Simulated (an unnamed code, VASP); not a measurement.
## Si11B6O31 (amorphous 79SiO2-21B2O3 (mol %)): VASP beside the unnamed code

One calculation is typed for both programs; each brings its own data sets. How far apart do they land? Of the first pair: The structure shown is the start of the unnamed-code relaxation below; VASP solves that cell, so the two are compared at the walk's first step.

Program: the unnamed code. Level of theory: plane waves, with VASP 6.6.1 beside it; PBE. Results are calculated unless marked as measured.

## Step 1: The structure

The cell holds 96 atoms: 22 Si, 12 B and 62 O. Cell: a = 11.125 Å, b = 11.125 Å, c = 11.125 Å, α = 90.0°, β = 90.0°, γ = 90.0°. As first built, before any earlier steps moved the atoms or strained the cell (in the runner's words): 96 atoms (22 Si, 12 B, 62 O) placed at random at 2.1 g/cm^3, melted at 4000 K for 10 ps at fixed volume with the Buckingham and Coulomb pair potential of Guillot and Sator (Geochim. Cosmochim. Acta 71, 1249 (2007)) with the boron terms of Wang et al. (J. Non-Cryst. Solids 498, 294 (2018)). Quenched from 4000 K to 300 K at 100 K/ps and fixed volume, held 5 ps, then minimised at fixed cell.

## Step 2: unnamed code: relaxation, PBE

The unnamed code runs on its default PAW (the set named soft_2) files.

The two programs are compared at the cell with which this relaxation starts, whose forces are those of its first step.

input.yaml

```yaml
crystal:
  lattice:
    - [11.1246, 0.0, 0.0]
    - [0.0, 11.1246, 0.0]
    - [0.0, 0.0, 11.1246]
  atoms:
    - { symbol: Si, position: [0.72134, 0.33278, 0.83572] }
    - { symbol: Si, position: [0.35908, 0.04476, 0.61652] }
    - { symbol: Si, position: [0.12627, 0.89838, 0.52583] }
    - { symbol: Si, position: [0.56574, 0.06461, 0.10122] }
    - { symbol: Si, position: [0.80902, 0.69867, 0.23671] }
    - { symbol: Si, position: [0.30931, 0.4186, 0.5344] }
    - { symbol: Si, position: [0.443, 0.28494, 0.74794] }
    - { symbol: Si, position: [0.14745, 0.22966, 0.38371] }
    - { symbol: Si, position: [0.81396, 0.8067, 0.82011] }
    - { symbol: Si, position: [0.8799, 0.4278, 0.623] }
    - { symbol: Si, position: [0.94276, 0.17832, 0.95226] }
    - { symbol: Si, position: [0.23027, 0.59608, 0.12496] }
    - { symbol: Si, position: [0.84069, 0.50105, 0.02802] }
    - { symbol: Si, position: [0.35668, 0.41899, 0.98732] }
    - { symbol: Si, position: [0.69602, 0.28762, 0.3279] }
    - { symbol: Si, position: [0.86253, 0.95056, 0.59011] }
    - { symbol: Si, position: [0.01031, 0.42821, 0.22216] }
    - { symbol: Si, position: [0.21719, 0.66413, 0.66458] }
    - { symbol: Si, position: [0.98197, 0.59553, 0.79882] }
    - { symbol: Si, position: [0.83201, 0.09064, 0.20956] }
    - { symbol: Si, position: [0.67945, 0.86427, 0.39494] }
    - { symbol: Si, position: [0.29219, 0.06751, 0.19598] }
    - { symbol: B, position: [0.82297, 0.50751, 0.40205] }
    - { symbol: B, position: [0.97432, 0.88029, 0.30783] }
    - { symbol: B, position: [0.00509, 0.93525, 0.94404] }
    - { symbol: B, position: [0.57022, 0.31591, 0.09518] }
    - { symbol: B, position: [0.93583, 0.18523, 0.5192] }
    - { symbol: B, position: [0.17911, 0.24055, 0.0378] }
    - { symbol: B, position: [0.41201, 0.81818, 0.75064] }
    - { symbol: B, position: [0.58019, 0.8588, 0.92495] }
[... 60 atom lines left out ...]
    - { symbol: O, position: [0.91915, 0.30304, 0.5573] }
    - { symbol: O, position: [0.06862, 0.89335, 0.3893] }
    - { symbol: O, position: [0.81413, 0.20084, 0.30534] }
    - { symbol: O, position: [0.6916, 0.05554, 0.17756] }
    - { symbol: O, position: [0.76811, 0.4006, 0.7139] }
    - { symbol: O, position: [0.11051, 0.52073, 0.167] }
kpoints:
  mp_grid: { grid: [1, 1, 1] }
hamiltonian:
  xc: pbe
scf:
  occupations: { method: fermi_dirac, width: 0.025 }
output:
  forces: true
relax:
  f_tol: 0.04
  max_steps: 250
  cell: {}
```

On the command line:

```
$ dft run input.yaml --threads 4 --pin off --max-ram 8192MiB --backend cpu --events-out ev --progress --plain --runs-dir out
```

Numbers of over 12 decimals in the logs are rounded to 6 here.

What it wrote:

```text
Engine: dft, aarch64-unknown-linux-gnu
Pseudopotentials: kind: paw
Pseudopotential: Si, paw, valence charge 4, recommended cutoff 420 eV (normal), Si.paw
Pseudopotential: B, paw, valence charge 3, recommended cutoff 420 eV (normal), B.paw
Pseudopotential: O, paw, valence charge 6, recommended cutoff 420 eV (normal), O.paw
Functional definition: PBE
  parameter kappa = 0.804
  parameter beta = 0.066725
  exchange = pbe_x(kappa = kappa, mu = beta*pi^2/3)
  correlation = pbe_c(beta = beta)
Crystal: 96 atoms, lattice volume = 1376.744 Å³
Basis set: ecut = 420 eV, 26961 PW (Γ), exchange–correlation on 150×150×150 points (8 copies of the dense FFT grid, shifted against one another)
Bands: 344, of which v1, the nominal top of the filled ones, is band 248 counted from 1 (247 counted from 0)
Symmetry: 1 space group operations
Space group: P1 (ITA 1), of the structure as read, at distance tolerance 1.1e-4 Å
k-points: 1
Non-local potential: Si, projectors of the file, l = 0: 2, l = 1: 2, l = 2: 2
Non-local potential: B, projectors of the file, l = 0: 2, l = 1: 2, l = 2: 1
Non-local potential: O, projectors of the file, l = 0: 2, l = 1: 2, l = 2: 1
PAW form: soft (Blöchl's): semilocal exchange-correlation on the pseudo side does not see the compensation charge
PAW one-centre angular grid: Si, 110 points (default); XC on 64 Gauss nodes
PAW one-centre angular grid: B, 110 points (default); XC on 64 Gauss nodes
PAW one-centre angular grid: O, 110 points (default); XC on 64 Gauss nodes
Initial density: superposition of atomic densities (neutral atoms: chi_scale 0, normalization atom), corrected by the library's trained network
Initial wavefunctions: pseudopotential atomic-orbital guess
Functional: x = pbe(κ = 0.804, μ = 0.219515), c = pbe(β = 0.066725)
SCF iter   1: F=—  HF=-51129.954087 eV  |F-HF|=—  |Δ(HF+E_count)|=         —  Δρ=2.55e-3  dr2=1.08e-1  ethr=1.77e-3  ⟨swp⟩=7.0  Hψ=1717  notcnv=0  defer=57
preconditioner: auto → Resta (q_TF=auto, 2.301 Å⁻¹)  ε∞=2.9  [insulator: Δε(μ)=4.283 eV  Ē_g=16.126 eV  σ=0.025 eV  W_gap=1.00  n_scr=256 (ndim 8)  ℏωp=22.3 eV  f_vac=0.243  D(μ)=0.00/eV (n_scr^D=0)  ε∞_Penn≈2.9]
SCF iter   2: F=—  HF=-51129.938059 eV  |F-HF|=—  |Δ(HF+E_count)|=   1.60e-2  Δρ=1.18e-3  dr2=2.19e-2  ethr=2.17e-5  ⟨swp⟩=3.0  Hψ=573  notcnv=0  defer=88
SCF iter   3: F=—  HF=-51129.938776 eV  |F-HF|=—  |Δ(HF+E_count)|=   7.18e-4  Δρ=4.89e-4  dr2=4.85e-3  ethr=4.41e-6  ⟨swp⟩=2.0  Hψ=450  notcnv=0  defer=88
SCF iter   4: F=—  HF=-51129.938067 eV  |F-HF|=—  |Δ(HF+E_count)|=   7.09e-4  Δρ=1.56e-4  dr2=4.80e-4  ethr=9.78e-7  ⟨swp⟩=2.0  Hψ=445  notcnv=0  defer=88
SCF iter   5: F=—  HF=-51129.937981 eV  |F-HF|=—  |Δ(HF+E_count)|=   8.61e-5  Δρ=9.25e-5  dr2=9.60e-5  ethr=9.68e-8  ⟨swp⟩=2.0  Hψ=442  notcnv=0  defer=88
SCF iter   6: F=—  HF=-51129.935688 eV  |F-HF|=—  |Δ(HF+E_count)|=   2.29e-3  Δρ=2.75e-5  dr2=1.02e-5  ethr=1.94e-8  ⟨swp⟩=2.0  Hψ=592  notcnv=0  defer=88
SCF iter   7: F=—  HF=-51129.935688 eV  |F-HF|=—  |Δ(HF+E_count)|=   4.76e-7  Δρ=7.87e-6  dr2=1.01e-6  ethr=2.05e-9  ⟨swp⟩=2.0  Hψ=501  notcnv=0  defer=88
SCF iter   8: F=—  HF=-51129.935688 eV  |F-HF|=—  |Δ(HF+E_count)|=   1.31e-7  Δρ=5.13e-6  dr2=3.02e-7  ethr=2.04e-10  ⟨swp⟩=2.0  Hψ=504  notcnv=0  defer=88
SCF iter   9: F=-51129.935688 eV  HF=-51129.935688 eV  |F-HF|=4.57e-9  |Δ(HF+E_count)|=   7.65e-8  Δρ=1.10e-6  dr2=1.81e-8  ethr=2.02e-11  ⟨swp⟩=4.0  Hψ=1030  notcnv=0
SCF 1 converged in 9 iterations: F = -51129.935688 eV  dr2 = 1.81e-8
  greatest PAW one-centre occupation: 0.864 electrons in one spin orbital (limit 2), on the O atom at site 77 (counted from 0), in its partial waves of l = 0
relax step   1: F+E_penalty+E_count = -51129.93568764 eV  Δ(F+E_penalty+E_count) = +0.000e0 eV  max|allowed force component| = 2.907e0 eV/Å  Δτ_max = 0.0000 Å  P = -4.756 GPa  Ω = 1376.744 Å³  (9 SCF iters, dr2 threshold 1.00e-7 eV, accepted)
Crystal: 96 atoms, lattice volume = 1358.943 Å³
Basis set: ecut = 420 eV, 26561 PW (Γ), exchange–correlation on 150×150×150 points (8 copies of the dense FFT grid, shifted against one another)
Initial density: handed on by an earlier stage of this run
Initial wavefunctions: those handed on with the density
iter 1 solved again at ethr=1.79e-4 eV; its pass at ethr=3.10e-3 eV (dr2=8.87e-1 eV) is discarded
SCF iter   1: F=—  HF=-51132.600394 eV  |F-HF|=—  |Δ(HF+E_count)|=         —  Δρ=1.06e-2  dr2=8.94e-1  ethr=1.79e-4  ⟨swp⟩=4.0  Hψ=1844  notcnv=0
preconditioner: auto → Resta (q_TF=auto, 2.306 Å⁻¹)  ε∞=2.9  [insulator: Δε(μ)=4.699 eV  Ē_g=16.366 eV  σ=0.025 eV  W_gap=1.00  n_scr=256 (ndim 8)  ℏωp=22.4 eV  f_vac=0.235  D(μ)=0.00/eV (n_scr^D=0)  ε∞_Penn≈2.9]
SCF iter   2: F=—  HF=-51132.457072 eV  |F-HF|=—  |Δ(HF+E_count)|=   1.43e-1  Δρ=5.32e-3  dr2=1.99e-1  ethr=1.79e-4  ⟨swp⟩=4.0  Hψ=656  notcnv=0
[...]
atom  92  O      0.00377272     0.00075817     0.00265459
  atom  93  O     -0.00161417    -0.00072278     0.00270808
  atom  94  O      0.00370060    -0.00090049     0.00253914
  atom  95  O     -0.00173133    -0.00122481     0.00172064
  atom  96  O     -0.00158599     0.00020210     0.00129723
  max |Σ_I F_I| component: 3.00e-5 eV/Å
--- Stress (GPa, compression-positive) ---
       -0.031074       0.015231      -0.017469
        0.015242      -0.002189      -0.015252
       -0.017473      -0.015259      -0.001822
  P = ⅓ Tr σ = -0.0117 GPa (-0.117 kbar)
--- Relaxed structure (21 steps of the walk, 18 accepted, 2 SCFs on fresh bases) ---
  F+E_penalty+E_count = -51134.98883962 eV   max|allowed force component| = 9.234e-3 eV/Å   (the final SCF, on the basis selected at the relaxed cell)
  cell:  # Å, volume = 1301.4404 Å³
    - [10.554051, 0.123636, -0.377952]
    - [0.123636, 11.119328, -0.255295]
    - [-0.377952, -0.255295, 11.110512]
  atoms:
    - { symbol: Si, position: [0.725593, 0.336178, 0.827577] }
    - { symbol: Si, position: [0.372249, 0.038392, 0.630425] }
    - { symbol: Si, position: [0.131348, 0.891679, 0.520292] }
    - { symbol: Si, position: [0.544191, 0.060158, 0.077670] }
    - { symbol: Si, position: [0.791456, 0.704578, 0.233668] }
    - { symbol: Si, position: [0.299488, 0.423974, 0.536971] }
    - { symbol: Si, position: [0.431714, 0.294511, 0.747353] }
    - { symbol: Si, position: [0.144757, 0.227633, 0.382449] }
    - { symbol: Si, position: [0.821687, 0.835312, 0.817111] }
    - { symbol: Si, position: [0.880647, 0.418672, 0.634707] }
    - { symbol: Si, position: [0.943445, 0.170274, 0.952085] }
    - { symbol: Si, position: [0.242432, 0.601824, 0.147026] }
    - { symbol: Si, position: [0.852122, 0.522718, 0.021222] }
    - { symbol: Si, position: [0.351635, 0.408554, 0.988390] }
    - { symbol: Si, position: [0.689797, 0.259541, 0.329207] }
    - { symbol: Si, position: [0.869530, 0.965039, 0.589348] }
    - { symbol: Si, position: [0.020834, 0.437193, 0.232562] }
    - { symbol: Si, position: [0.207112, 0.669021, 0.663243] }
    - { symbol: Si, position: [0.970506, 0.615748, 0.804998] }
    - { symbol: Si, position: [0.826635, 0.069965, 0.185041] }
    - { symbol: Si, position: [0.667860, 0.872539, 0.384469] }
    - { symbol: Si, position: [0.280226, 0.066032, 0.194888] }
    - { symbol: B, position: [0.846538, 0.466685, 0.412878] }
    - { symbol: B, position: [0.975055, 0.870333, 0.297495] }
    - { symbol: B, position: [0.037628, 0.935827, 0.930213] }
    - { symbol: B, position: [0.548739, 0.298834, 0.096702] }
    - { symbol: B, position: [0.954428, 0.188230, 0.531852] }
    - { symbol: B, position: [0.172724, 0.234476, 0.038001] }
    - { symbol: B, position: [0.420425, 0.810625, 0.756153] }
    - { symbol: B, position: [0.582676, 0.872511, 0.907368] }
    - { symbol: B, position: [0.194761, 0.853320, 0.096535] }
    - { symbol: B, position: [0.618106, 0.646489, 0.387831] }
    - { symbol: B, position: [0.550017, 0.093785, 0.446009] }
    - { symbol: B, position: [0.407363, 0.550520, 0.350770] }
    - { symbol: O, position: [0.349927, 0.373056, 0.845106] }
    - { symbol: O, position: [0.015544, 0.918472, 0.608105] }
    - { symbol: O, position: [0.698031, 0.824320, 0.246802] }
    - { symbol: O, position: [0.945876, 0.493296, 0.345315] }
    - { symbol: O, position: [0.729928, 0.618148, 0.331956] }
    - { symbol: O, position: [0.760848, 0.376965, 0.385357] }
    - { symbol: O, position: [0.840911, 0.696141, 0.763602] }
    - { symbol: O, position: [0.953245, 0.846342, 0.903421] }
    - { symbol: O, position: [0.934286, 0.752972, 0.275558] }
    - { symbol: O, position: [0.431413, 0.068883, 0.171957] }
    - { symbol: O, position: [0.247790, 0.922704, 0.191635] }
    - { symbol: O, position: [0.513538, 0.956575, -0.028276] }
    - { symbol: O, position: [0.272268, 0.310178, 0.054346] }
    - { symbol: O, position: [0.337163, 0.720066, 0.731279] }
    - { symbol: O, position: [0.367783, 0.159275, 0.723235] }
    - { symbol: O, position: [0.972660, 0.482271, 0.739305] }
    - { symbol: O, position: [0.798337, 0.928550, 0.707622] }
    - { symbol: O, position: [0.594124, 0.205262, 0.423121] }
    - { symbol: O, position: [0.605859, 0.300188, 0.210298] }
    - { symbol: O, position: [0.081153, 0.306469, 0.271054] }
    - { symbol: O, position: [0.239761, -0.00567119, 0.555560] }
    - { symbol: O, position: [0.918866, 0.426318, 0.114468] }
    - { symbol: O, position: [0.332389, 0.478203, 0.409594] }
    - { symbol: O, position: [0.149770, 0.908697, -0.00721055] }
[...]
- { symbol: O, position: [0.363142, 0.608935, 0.248971] }
    - { symbol: O, position: [0.178558, 0.754234, 0.547572] }
    - { symbol: O, position: [0.957708, 0.304451, 0.576509] }
    - { symbol: O, position: [0.074792, 0.894927, 0.380290] }
    - { symbol: O, position: [0.802973, 0.162201, 0.299789] }
    - { symbol: O, position: [0.685001, 0.028744, 0.135687] }
    - { symbol: O, position: [0.753365, 0.378967, 0.694325] }
    - { symbol: O, position: [0.131117, 0.526858, 0.201068] }
```

Run time: 4 min. Hardware: 4 threads of Arm Neoverse V2, shared host; peak memory 1.6 GiB.

## Step 3: VASP: single point, PBE, start cell, pair 1

The same cell, functional, mesh and smearing now go to VASP, with its own data sets.

Lines of VASP's logs that name or quote its potential files are left out.

INCAR

```
SYSTEM = Si11B6O31
PREC = Accurate
ENCUT = 520
EDIFF = 1E-06
NELM = 120
ISMEAR = -1
SIGMA = 0.025
LREAL = Auto
ALGO = Normal
GGA = PE
NBANDS = 320
LORBIT = 11
LWAVE = .FALSE.
LCHARG = .FALSE.
ISIF = 2
LASPH = .TRUE.
GGA_COMPAT = .FALSE.
EFERMI = MIDGAP
NCORE = 2
```

POSCAR

```
Si11B6O31
1.0
   11.1246000000      0.0000000000      0.0000000000
    0.0000000000     11.1246000000      0.0000000000
    0.0000000000      0.0000000000     11.1246000000
Si B O
22 12 62
Direct
    0.7213382953      0.3327760099      0.8357244305
    0.3590780792      0.0447566654      0.6165165489
    0.1262697086      0.8983783687      0.5258256477
    0.5657371950      0.0646135591      0.1012171224
    0.8090178523      0.6986678173      0.2367096345
    0.3093144922      0.4186038150      0.5344012369
    0.4430001978      0.2849360876      0.7479370045
    0.1474479981      0.2296621901      0.3837081783
    0.8139618503      0.8066986678      0.8201103860
    0.8798968053      0.4277996512      0.6229976808
    0.9427574924      0.1783165237      0.9522589576
    0.2302734480      0.5960843536      0.1249573018
    0.8406864067      0.5010517232      0.0280189850
    0.3566779929      0.4189903457      0.9873163979
    0.6960160365      0.2876238247      0.3279039246
    0.8625298887      0.9505600201      0.5901066106
    0.0103104831      0.4282131492      0.2221563022
    0.2171943261      0.6641317441      0.6645811984
    0.9819678910      0.5955270302      0.7988242274
    0.8320119375      0.0906369667      0.2095625910
    0.6794491487      0.8642737716      0.3949445373
    0.2921902810      0.0675080452      0.1959800802
    0.8229689157      0.5075058879      0.4020459163
    0.9743181777      0.8802923251      0.3078312928
    0.0050878234      0.9352516046      0.9440429319
    0.5702227496      0.3159124822      0.0951764558
    0.9358269061      0.1852291318      0.5192006904
    0.1791075634      0.2405479748      0.0377991119
    0.4120058249      0.8181777322      0.7506427197
    0.5801916473      0.8587994175      0.9249501106
[... 60 atom lines left out ...]
    0.9191521493      0.3030401093      0.5572964421
    0.0686226921      0.8933534689      0.3892993905
    0.8141326430      0.2008431764      0.3053413156
    0.6916023947      0.0555435701      0.1775614404
    0.7681085163      0.4005986732      0.7139043202
    0.1105118386      0.5207288352      0.1669992629
```

KPOINTS

```
Automatic mesh
0
Gamma
1 1 1
0 0 0
```

The projector-augmented-wave data sets are Si, B and O (PBE family, release 64).

On the command line:

```
$ mpirun -np 8 vasp_gam
```

What it wrote:

```text
[banner, memory and clock lines left out]
running    8 mpi-ranks, on    1 nodes
[...]
LDA part: xc-table for (Slater+PW92), standard interpolation
 POSCAR, INCAR and KPOINTS ok, starting setup
[...]
entering main loop
       N       E                     dE             d eps       ncg     rms          rms(c)
DAV:   1     0.460467639793E+04    0.46047E+04   -0.29136E+05   648   0.150E+03
DAV:   2    -0.423733150743E+03   -0.50284E+04   -0.48599E+04   792   0.374E+02
DAV:   3    -0.836221893370E+03   -0.41249E+03   -0.40942E+03   760   0.114E+02
DAV:   4    -0.844748817600E+03   -0.85269E+01   -0.84880E+01   760   0.177E+01
[...]
DAV:  19    -0.751928641455E+03    0.20601E-05   -0.46742E-06   752   0.534E-03    0.798E-03
DAV:  20    -0.751928639186E+03    0.22693E-05   -0.45453E-06   648   0.554E-03    0.280E-03
DAV:  21    -0.751928639054E+03    0.13201E-06   -0.85064E-07   520   0.260E-03
   1 F= -.75192864E+03 E0= -.75192864E+03  d E =0.000000E+00
```

[end of part 1 of 2]

[Lines on the potential files, build, host, timing and source positions are cut from VASP's logs without a mark.]

[Logs are printed without paths, hosts, clocks, repeated set-up lines and the standing remarks that a program may print on its own settings, such as how far it seeks lower states.]

[Hosts, paths, dates, database ids (printed as entryN), source tags and the programs' standing remarks are cut or masked in the printed files.]

[VASP runs that did not converge can be left out without a line of their own.]
